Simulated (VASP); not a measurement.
# YSc (P-6m2) in VASP: notebook

YSc is run at these levels: PBEsol; tasks: single point.

All numbers are computed with VASP 6.6.1; they aren't measurements. Logs are shortened: lines on timing, memory, paths and dates and some standing lists are left out, and cuts for length are marked.

### 1 The cell of the first run

Symmetry: P-6m2, No. 187, hexagonal system. Conventional cell: a = 3.448 Å, b = 3.448 Å, c = 5.294 Å, α = 90.00°, β = 90.00°, γ = 120.00°. Within 4.4 Å of Y (site symmetry -6m2) lie 6 Sc at 3.31 Å and 6 Y at 3.45 Å. Sc (site symmetry -6m2) has 6 Y at 3.31 Å and 6 Sc at 3.45 Å within 4.4 Å.

### 2 Single point, PBEsol

Contents of INCAR:

```
SYSTEM = YSc
  PREC = Accurate
  ENCUT = 520
  EDIFF = 1E-6
  ISMEAR = 1
  SIGMA = 0.02
  LREAL = .False.
  LASPH = .True.
  NELM = 100
  ALGO = Normal
  ISIF = 2
  LWAVE = .False.
  LCHARG = .False.
  GGA = PS
  NBANDS = 18
```

Contents of KPOINTS:

```
Automatic mesh
0
Gamma
  9 9 6
  0 0 0
```

Contents of POSCAR:

```
YSc
1.0
    3.4483057140      0.0000000000      0.0000000000
   -1.7241528570      2.9863201705      0.0000000000
    0.0000000000      0.0000000000      5.2937969635
Y Sc
1 1
Direct
    0.0000000000      0.0000000000      0.0000000000
    0.3333333333      0.6666666667      0.5000000000
```

Potentials or basis: VASP PAW PBE potentials, release 64 (Y_sv, Sc_sv).

The run is started by

```sh
> cat potpaw_PBE.64/Y_sv/POTCAR potpaw_PBE.64/Sc_sv/POTCAR > POTCAR
> mpirun -np 1 vasp_std > vasp.out
```

OUTCAR:

```text
SYSTEM = YSc
   PREC = Accurate
   ENCUT = 520
   EDIFF = 1E-6
   ISMEAR = 1
   LREAL = .False.
   LASPH = .True.
   NELM = 100
   ISIF = 2
   GGA = PS

 ion  position               nearest neighbor table
   1  0.000  0.000  0.000-   2 3.31   2 3.31   2 3.31   2 3.31   2 3.31   2 3.31
   2  0.333  0.667  0.500-   1 3.31   1 3.31   1 3.31   1 3.31   1 3.31   1 3.31

  LATTYP: Found a hexagonal cell.
 ALAT       =     3.4483057140
 C/A-ratio  =     1.5351878292

  Lattice vectors:

 A1 = (   3.4483057140,   0.0000000000,   0.0000000000)
 A2 = (  -1.7241528570,   2.9863201705,   0.0000000000)
 A3 = (   0.0000000000,   0.0000000000,   5.2937969635)

Analysis of symmetry for initial positions (statically):
=====================================================================
 Subroutine PRICEL returns:
 Original cell was already a primitive cell.

 Routine SETGRP: Setting up the symmetry group for a
 hexagonal supercell.

 Subroutine GETGRP returns: Found 12 space group operations
 (whereof 12 operations were pure point group operations)
 out of a pool of 24 trial point group operations.

The static configuration has the point symmetry D_3h.

Analysis of symmetry for dynamics (positions and initial velocities):
=====================================================================
 Subroutine PRICEL returns:
 Original cell was already a primitive cell.

 Routine SETGRP: Setting up the symmetry group for a
 hexagonal supercell.

 Subroutine GETGRP returns: Found 12 space group operations
 (whereof 12 operations were pure point group operations)
 out of a pool of 24 trial point group operations.

The dynamic configuration has the point symmetry D_3h.

 Subroutine INISYM returns: Found 12 space group operations
 (whereof 12 operations are pure point group operations),
 and found     1 'primitive' translations

----------------------------------------------------------------------------------------

                                     Primitive cell

  volume of cell :      54.5142

  direct lattice vectors                    reciprocal lattice vectors
     3.448305714  0.000000000  0.000000000     0.289997489  0.167430139  0.000000000
    -1.724152857  2.986320170  0.000000000     0.000000000  0.334860277  0.000000000
     0.000000000  0.000000000  5.293796964     0.000000000  0.000000000  0.188900331

  length of vectors
     3.448305714  3.448305560  5.293796964     0.334860262  0.334860277  0.188900331

  position of ions in fractional coordinates (direct lattice)
     0.000000000  0.000000000  0.000000000
     0.333333333  0.666666667  0.500000000

  ion indices of the primitive-cell ions
   primitive index   ion index
                 1           1
                 2           2

----------------------------------------------------------------------------------------

 KPOINTS: Automatic mesh

Automatic generation of k-mesh.
 Grid dimensions read from file:
 generate k-points for:    9    9    6

 Generating k-lattice:

  Cartesian coordinates                     Fractional coordinates (reciprocal lattice)
     0.032221943  0.018603349  0.000000000     0.111111111  0.000000000  0.000000000
     0.000000000  0.037206697  0.000000000     0.000000000  0.111111111  0.000000000
     0.000000000  0.000000000  0.031483389     0.000000000  0.000000000  0.166666667

  Length of vectors
     0.037206696  0.037206697  0.031483389

  Shift w.r.t. Gamma in fractional coordinates (k-lattice)
     0.000000000  0.000000000  0.000000000

 Subroutine IBZKPT returns following result:
 ===========================================

 Found     48 irreducible k-points:

 Following reciprocal coordinates:
            Coordinates               Weight
  0.000000  0.000000  0.000000      1.000000
  0.111111 -0.000000  0.000000      6.000000
  0.222222 -0.000000  0.000000      6.000000
  0.333333  0.000000  0.000000      6.000000
  0.444444 -0.000000  0.000000      6.000000
  0.111111  0.111111  0.000000      6.000000
[... 16 lines left out ...]
  0.333333  0.222222  0.166667     24.000000
  0.333333  0.333333  0.166667      4.000000
 [... further k-points ...]
   k-points           NKPTS =     48   k-points in BZ     NKDIM =     48   number of bands    NBANDS=     18
   number of dos      NEDOS =    301   number of ions     NIONS =      2
   total plane-waves  NPLWV =  31360
   dimension x,y,z NGX =    28 NGY =   28 NGZ =   40
   dimension x,y,z NGXF=    56 NGYF=   56 NGZF=   80
   ions per type =               1   1
   NGX,Y,Z   is equivalent  to a cutoff of  13.50, 13.50, 12.56 a.u.
   NGXF,Y,Z  is equivalent  to a cutoff of  27.00, 27.00, 25.12 a.u.
 SYSTEM =  YSc
   PREC   = accura    normal or accurate (medium, high low for compatibility)
   ISTART =      0    job   : 0-new  1-cont  2-samecut
   ICHARG =      2    charge: 1-file 2-atom 10-const
   ISPIN  =      1    spin polarized calculation?
   LNONCOLLINEAR =      F non collinear calculations
   LSORBIT =      F    spin-orbit coupling
   LASPH  =      T    aspherical Exc in radial PAW
   ENCUT  =  520.0 eV  38.22 Ry    6.18 a.u.   6.41  6.41  9.84*2*pi/ulx,y,z
   NELM   =    100;   NELMIN=  2; NELMDL= -5     # of ELM steps
   EDIFF  = 0.1E-05   stopping-criterion for ELM
   LREAL  =      F    real-space projection
   EDIFFG = 0.1E-04   stopping-criterion for IOM
   NSW    =      0    number of steps for IOM
   IBRION =     -1    ionic relax: 0-MD 1-quasi-New 2-CG
   NFREE  =      0    steps in history (QN), initial steepest desc. (CG)
   ISIF   =      2    stress and relaxation
   ISYM   =      2    0-nonsym 1-usesym 2-fastsym
   POTIM  = 0.5000    time-step for ionic-motion
   TEBEG  =    0.0;   TEEND  =   0.0 temperature during run
   PSTRESS=    0.0 pullay stress
   NELECT =      22.0000    total number of electrons
   NUPDOWN=      -1.0000    fix difference up-down
   EMIN   =  10.00;   EMAX   =-10.00  energy-range for DOS
   EFERMI =   0.00;   METHOD = LEGACY
   ISMEAR =     1;   SIGMA  =   0.02  broadening in eV -4-tet -1-fermi 0-gaus
   EFERMI_NEDOS =   21; number of points for ismear=-14 and -15
   IALGO  =     38    algorithm
   IMIX   =      4    mixing-type and parameters
     AMIX     =   0.40;   BMIX     =  1.00
     AMIX_MAG =   1.60;   BMIX_MAG =  1.00
  volume/ion in A,a.u.               =      27.26       183.94
  Fermi-wavevector in a.u.,A,eV,Ry     =   1.209797  2.286185 19.913614  1.463609
  Thomas-Fermi vector in A             =   2.345364
   LORBIT       =      0    0 simple, 1 ext, 2 COOP (PROOUT), +10 PAW based schemes
   GGA     = PS    functional components
   LHFCALC =     F    Hartree Fock is set to
   AEXX    =    0.0000 exact exchange contribution
   IVDW    =     0    specifies the selected vdW correction
   LEPSILON=     F    determine dielectric tensor
   LRPA    =     F    only Hartree local field effects (RPA)
 non-spin polarized calculation
 Methfessel and Paxton  Order N= 1 SIGMA  =   0.02
  energy-cutoff  :      520.00
  volume of cell :       54.51
 maximum number of plane-waves:      1486
 NGX is ok and might be reduce to    28
   NGX = 13   NGY = 13   NGZ = 19

 number of electron      22.0000000 magnetization

 Free energy of the ion-electron system (eV)
  ---------------------------------------------------
  ext. energy  EPLUGINS =         0.00000000
  ---------------------------------------------------
  free energy    TOTEN  =       -13.33724152 eV

  energy without entropy =      -13.33749241  energy(sigma->0) =      -13.33732515

 E-fermi :   3.5005     XC(G=0):  -9.9426

 val. band max:        3.4766632925   @ k =   0.2222  -0.0000   0.3333
 cond. band min:       3.5173977459   @ k =   0.3333   0.2222   0.3333
 fundamental gap:      0.0407344534
 Fermi energy:         3.5005301623

 k-point     1 :       0.0000    0.0000    0.0000
  band No.  band energies     occupation
      1     -45.8881      2.00000
      2     -38.7180      2.00000
      3     -24.6465      2.00000
      4     -24.5024      2.00000
      5     -24.5024      2.00000
      6     -18.7807      2.00000
[... 10 lines left out ...]
     17       5.8405      0.00000
     18       5.8405      0.00000

 k-point     2 :       0.1111   -0.0000    0.0000
  band No.  band energies     occupation
      1     -45.8857      2.00000
      2     -38.7097      2.00000
      3     -24.6424      2.00000
      4     -24.5235      2.00000
      5     -24.5075      2.00000
      6     -18.7713      2.00000
[... 10 lines left out ...]
     17       5.8915      0.00000
     18       6.1046      0.00000

 k-point     3 :       0.2222   -0.0000    0.0000
  band No.  band energies     occupation
      1     -45.8797      2.00000
      2     -38.6885      2.00000
      3     -24.6321      2.00000
      4     -24.5766      2.00000
      5     -24.5203      2.00000
      6     -18.7474      2.00000
[... 10 lines left out ...]
     17       6.3365      0.00000
     18       6.8831      0.00000

 k-point     4 :       0.3333    0.0000    0.0000
  band No.  band energies     occupation
      1     -45.8729      2.00000
      2     -38.6644      2.00000
      3     -24.6363      2.00000
      4     -24.6204      2.00000
      5     -24.5348      2.00000
      6     -18.9243      2.00000
[... 375 lines left out ...]
      4     -24.6155      2.00000
      5     -24.5644      2.00000
      6     -18.9319      2.00000
[... 10 lines left out ...]
     17       6.9823      0.00000
     18       7.8358      0.00000

 k-point    23 :       0.3333    0.2222    0.1667
  band No.  band energies     occupation
      1     -45.8665      2.00000
      2     -38.6415      2.00000
      3     -24.6538      2.00000
      4     -24.6102      2.00000
      5     -24.5879      2.00000
      6     -18.9784      2.00000
[... 10 lines left out ...]
     17       7.3098      0.00000
     18       7.7212      0.00000

 k-point    24 :       0.3333    0.3333    0.1667
  band No.  band energies     occupation
      1     -45.8653      2.00000
      2     -38.6373      2.00000
      3     -24.6285      2.00000
      4     -24.6263      2.00000
      5     -24.6084      2.00000
      6     -18.8881      2.00000
[... 10 lines left out ...]
     17       7.3653      0.00000
     18       7.7046      0.00000

 [... further k-points ...]

------------------------ aborting loop because EDIFF is reached ----------------------------------------

  FORCE on cell =-STRESS in cart. coord.  units (eV):
  Direction    XX          YY          ZZ          XY          YZ          ZX
  --------------------------------------------------------------------------------------
  -------------------------------------------------------------------------------------
  Total        0.0368512      0.0368512      0.0469379      0.0000000     -0.0000000      0.0000000
  in kB        1.0830606      1.0830604      1.3795099      0.0000000     -0.0000000      0.0000000
  external PRESSURE =       1.1818770 kB  Pullay stress =       0.0000000 kB

 VOLUME and BASIS-vectors are now :
 -----------------------------------------------------------------------------
  energy-cutoff  :      520.00
  volume of cell :       54.51
      direct lattice vectors                 reciprocal lattice vectors
     3.448305714  0.000000000  0.000000000     0.289997489  0.167430139  0.000000000
    -1.724152857  2.986320170  0.000000000     0.000000000  0.334860277  0.000000000
     0.000000000  0.000000000  5.293796964     0.000000000  0.000000000  0.188900331

 POSITION                                       TOTAL-FORCE (eV/Angst)
 -----------------------------------------------------------------------------------
      0.00000      0.00000      0.00000        -0.000000      0.000000      0.000000
     -0.00000      1.99088      2.64690         0.000000     -0.000000      0.000000
 -----------------------------------------------------------------------------------
    total drift:                                0.000000      0.000000     -0.000000

  FREE ENERGIE OF THE ION-ELECTRON SYSTEM (eV)
  ---------------------------------------------------
  free  energy   TOTEN  =       -13.3372415231 eV

  energy  without entropy=      -13.3374924051  energy(sigma->0) =      -13.33732515
```

Run time: 72 s. Hardware: 1 thread of Intel Xeon 8259CL, shared host; peak memory 0.23 GiB.

Results:

```yaml
Free_energy: -13.3372 eV
Pressure: 0.1 GPa
Band_gap_on_the_k_mesh: zero (bands 11 and 12 overlap by 1.61 eV)
```

Caveat: the PAW data sets were made with another functional, which shifts forces and pressure a little.

### 3 Single point, PBEsol

This run uses another cell than the first one, of 28.13 Å³/atom.

Contents of INCAR:

```
SYSTEM = YSc
PREC = Accurate
ENCUT = 520
EDIFF = 1E-6
ISMEAR = 1
SIGMA = 0.02
LREAL = .FALSE.
LASPH = .TRUE.
NELM = 60
ALGO = Normal
ISIF = 2
LWAVE = .FALSE.
LCHARG = .TRUE.
GGA = PS
LELF = .TRUE.
LVHAR = .TRUE.
NBANDS = 18
```

Contents of KPOINTS:

```
regular mesh
0
G
  9 9 6
  0 0 0
```

Contents of POSCAR:

```
YSc
1.0
    3.4846063365      0.0000000000      0.0000000000
   -1.7423031682      3.0177574299      0.0000000000
    0.0000000000      0.0000000000      5.3495252373
Y Sc
1 1
Direct
    0.0000000000      0.0000000000      0.0000000000
    0.3333333333      0.6666666667      0.5000000000
```

Potentials or basis: VASP PAW PBE potentials, release 64 (Y_sv, Sc_sv).

The run is started by

```sh
> cat potpaw_PBE.64/Y_sv/POTCAR potpaw_PBE.64/Sc_sv/POTCAR > POTCAR
> mpirun -np 1 vasp_std > vasp.out
```

Wall time 91 s (1 thread of Intel Xeon 8259CL, shared host); peak memory 0.23 GiB.

Results (log left out):

```yaml
Free_energy: -13.3308 eV
Pressure: -1.3 GPa
Band_gap_on_the_k_mesh: zero (bands 11 and 12 overlap by 1.51 eV)
```

Levels at points of the mesh, in eV from the Fermi level:
```
           k point  band 8  band 9  band 10  band 11  band 12  band 13  band 14  band 15
(0.00, 0.00, 0.00)  -22.04   -4.97    -1.82     0.93     1.46     1.46     1.91     2.14
(0.00, 0.00, 0.50)  -22.04   -3.49    -3.33     0.88     1.04     1.33     1.33     1.49
```

Caveat: the PAW data sets were made with another functional, which shifts forces and pressure a little.

### 4 Single point, PBEsol

This run uses another cell than the first one, of 29.00 Å³/atom.

Contents of INCAR:

```
SYSTEM = YSc
  ALGO = Normal
  EDIFF = 1E-6
  ENCUT = 520
  GGA = PS
  ISIF = 2
  ISMEAR = 1
  LASPH = .True.
  LCHARG = .False.
  LREAL = .False.
  LWAVE = .False.
  NBANDS = 18
  NELM = 60
  PREC = Accurate
  SIGMA = 0.02
```

Contents of KPOINTS:

```
k-points
0
Gamma
  9 9 6
  0 0 0
```

Contents of POSCAR:

```
YSc
1.0
    3.5201660000      0.0000000000      0.0000000000
   -1.7600830000      3.0485530000      0.0000000000
    0.0000000000      0.0000000000      5.4041160000
Y Sc
1 1
Direct
    0.0000000000      0.0000000000      0.0000000000
    0.3333333333      0.6666666667      0.5000000000
```

The run is started by

```sh
> cat potpaw_PBE.64/Y_sv/POTCAR potpaw_PBE.64/Sc_sv/POTCAR > POTCAR
> mpirun -np 1 vasp_std > vasp.out
```

Run time: 72 s. Hardware: 1 thread of Intel Xeon 8259CL, shared host; peak memory 0.23 GiB.

It converged, with:

```yaml
Free_energy: -13.3100 eV
Pressure: -2.6 GPa
Band_gap_on_the_k_mesh: zero (bands 11 and 12 overlap by 1.43 eV)
```

Levels at points of the mesh, in eV from the Fermi level:
```
           k point  band 8  band 9  band 10  band 11  band 12  band 13  band 14  band 15
(0.00, 0.00, 0.00)  -22.12   -4.91    -1.77     0.85     1.43     1.43     1.86     2.09
(0.00, 0.00, 0.50)  -22.12   -3.47    -3.30     0.87     1.03     1.31     1.31     1.47
```

Caveat: the PAW data sets were made with another functional, which shifts forces and pressure a little.

### 5 Single point, PBEsol

This run uses another cell than the first one, of 29.87 Å³/atom.

Contents of INCAR:

```
SYSTEM = YSc
PREC = Accurate
ENCUT = 520
EDIFF = 1E-6
ISMEAR = 1
SIGMA = 0.02
LREAL = .False.
LASPH = .True.
NELM = 100
ALGO = Normal
ISIF = 2
LWAVE = .False.
LCHARG = .False.
GGA = PS
NBANDS = 18
```

Contents of KPOINTS:

```
regular mesh
0
Gamma
  9 9 6
  0 0 0
```

Contents of POSCAR:

```
YSc
1.0
    3.5550213955      0.0000000000      0.0000000000
   -1.7775106978      3.0787386562      0.0000000000
    0.0000000000      0.0000000000      5.4576255790
Y Sc
1 1
Direct
    0.0000000000      0.0000000000      0.0000000000
    0.3333333333      0.6666666667      0.5000000000
```

The run is started by

```sh
> cat potpaw_PBE.64/Y_sv/POTCAR potpaw_PBE.64/Sc_sv/POTCAR > POTCAR
> mpirun -np 1 vasp_std > vasp.out
```

Run time: 70 s. Hardware: 1 thread of Intel Xeon 8259CL, shared host; peak memory 0.22 GiB.

Results (log left out):

```
Free energy            : -13.2761 eV
Pressure               : -3.7 GPa
Band gap on the k mesh : zero (bands 11 and 12 overlap by 1.41 eV)
```

Levels at points of the mesh, in eV from the Fermi level:
```csv
k point,band 9,band 10,band 11,band 12,band 13,band 14
"(0.00, 0.00, 0.00)",-4.85,-1.72,0.79,1.41,1.41,1.83
"(0.00, 0.00, 0.50)",-3.44,-3.28,0.86,1.03,1.29,1.29
```

Caveat: the cell stands under tension; the PAW data sets were made with another functional, which shifts forces and pressure a little.

[end of part 1 of 2]
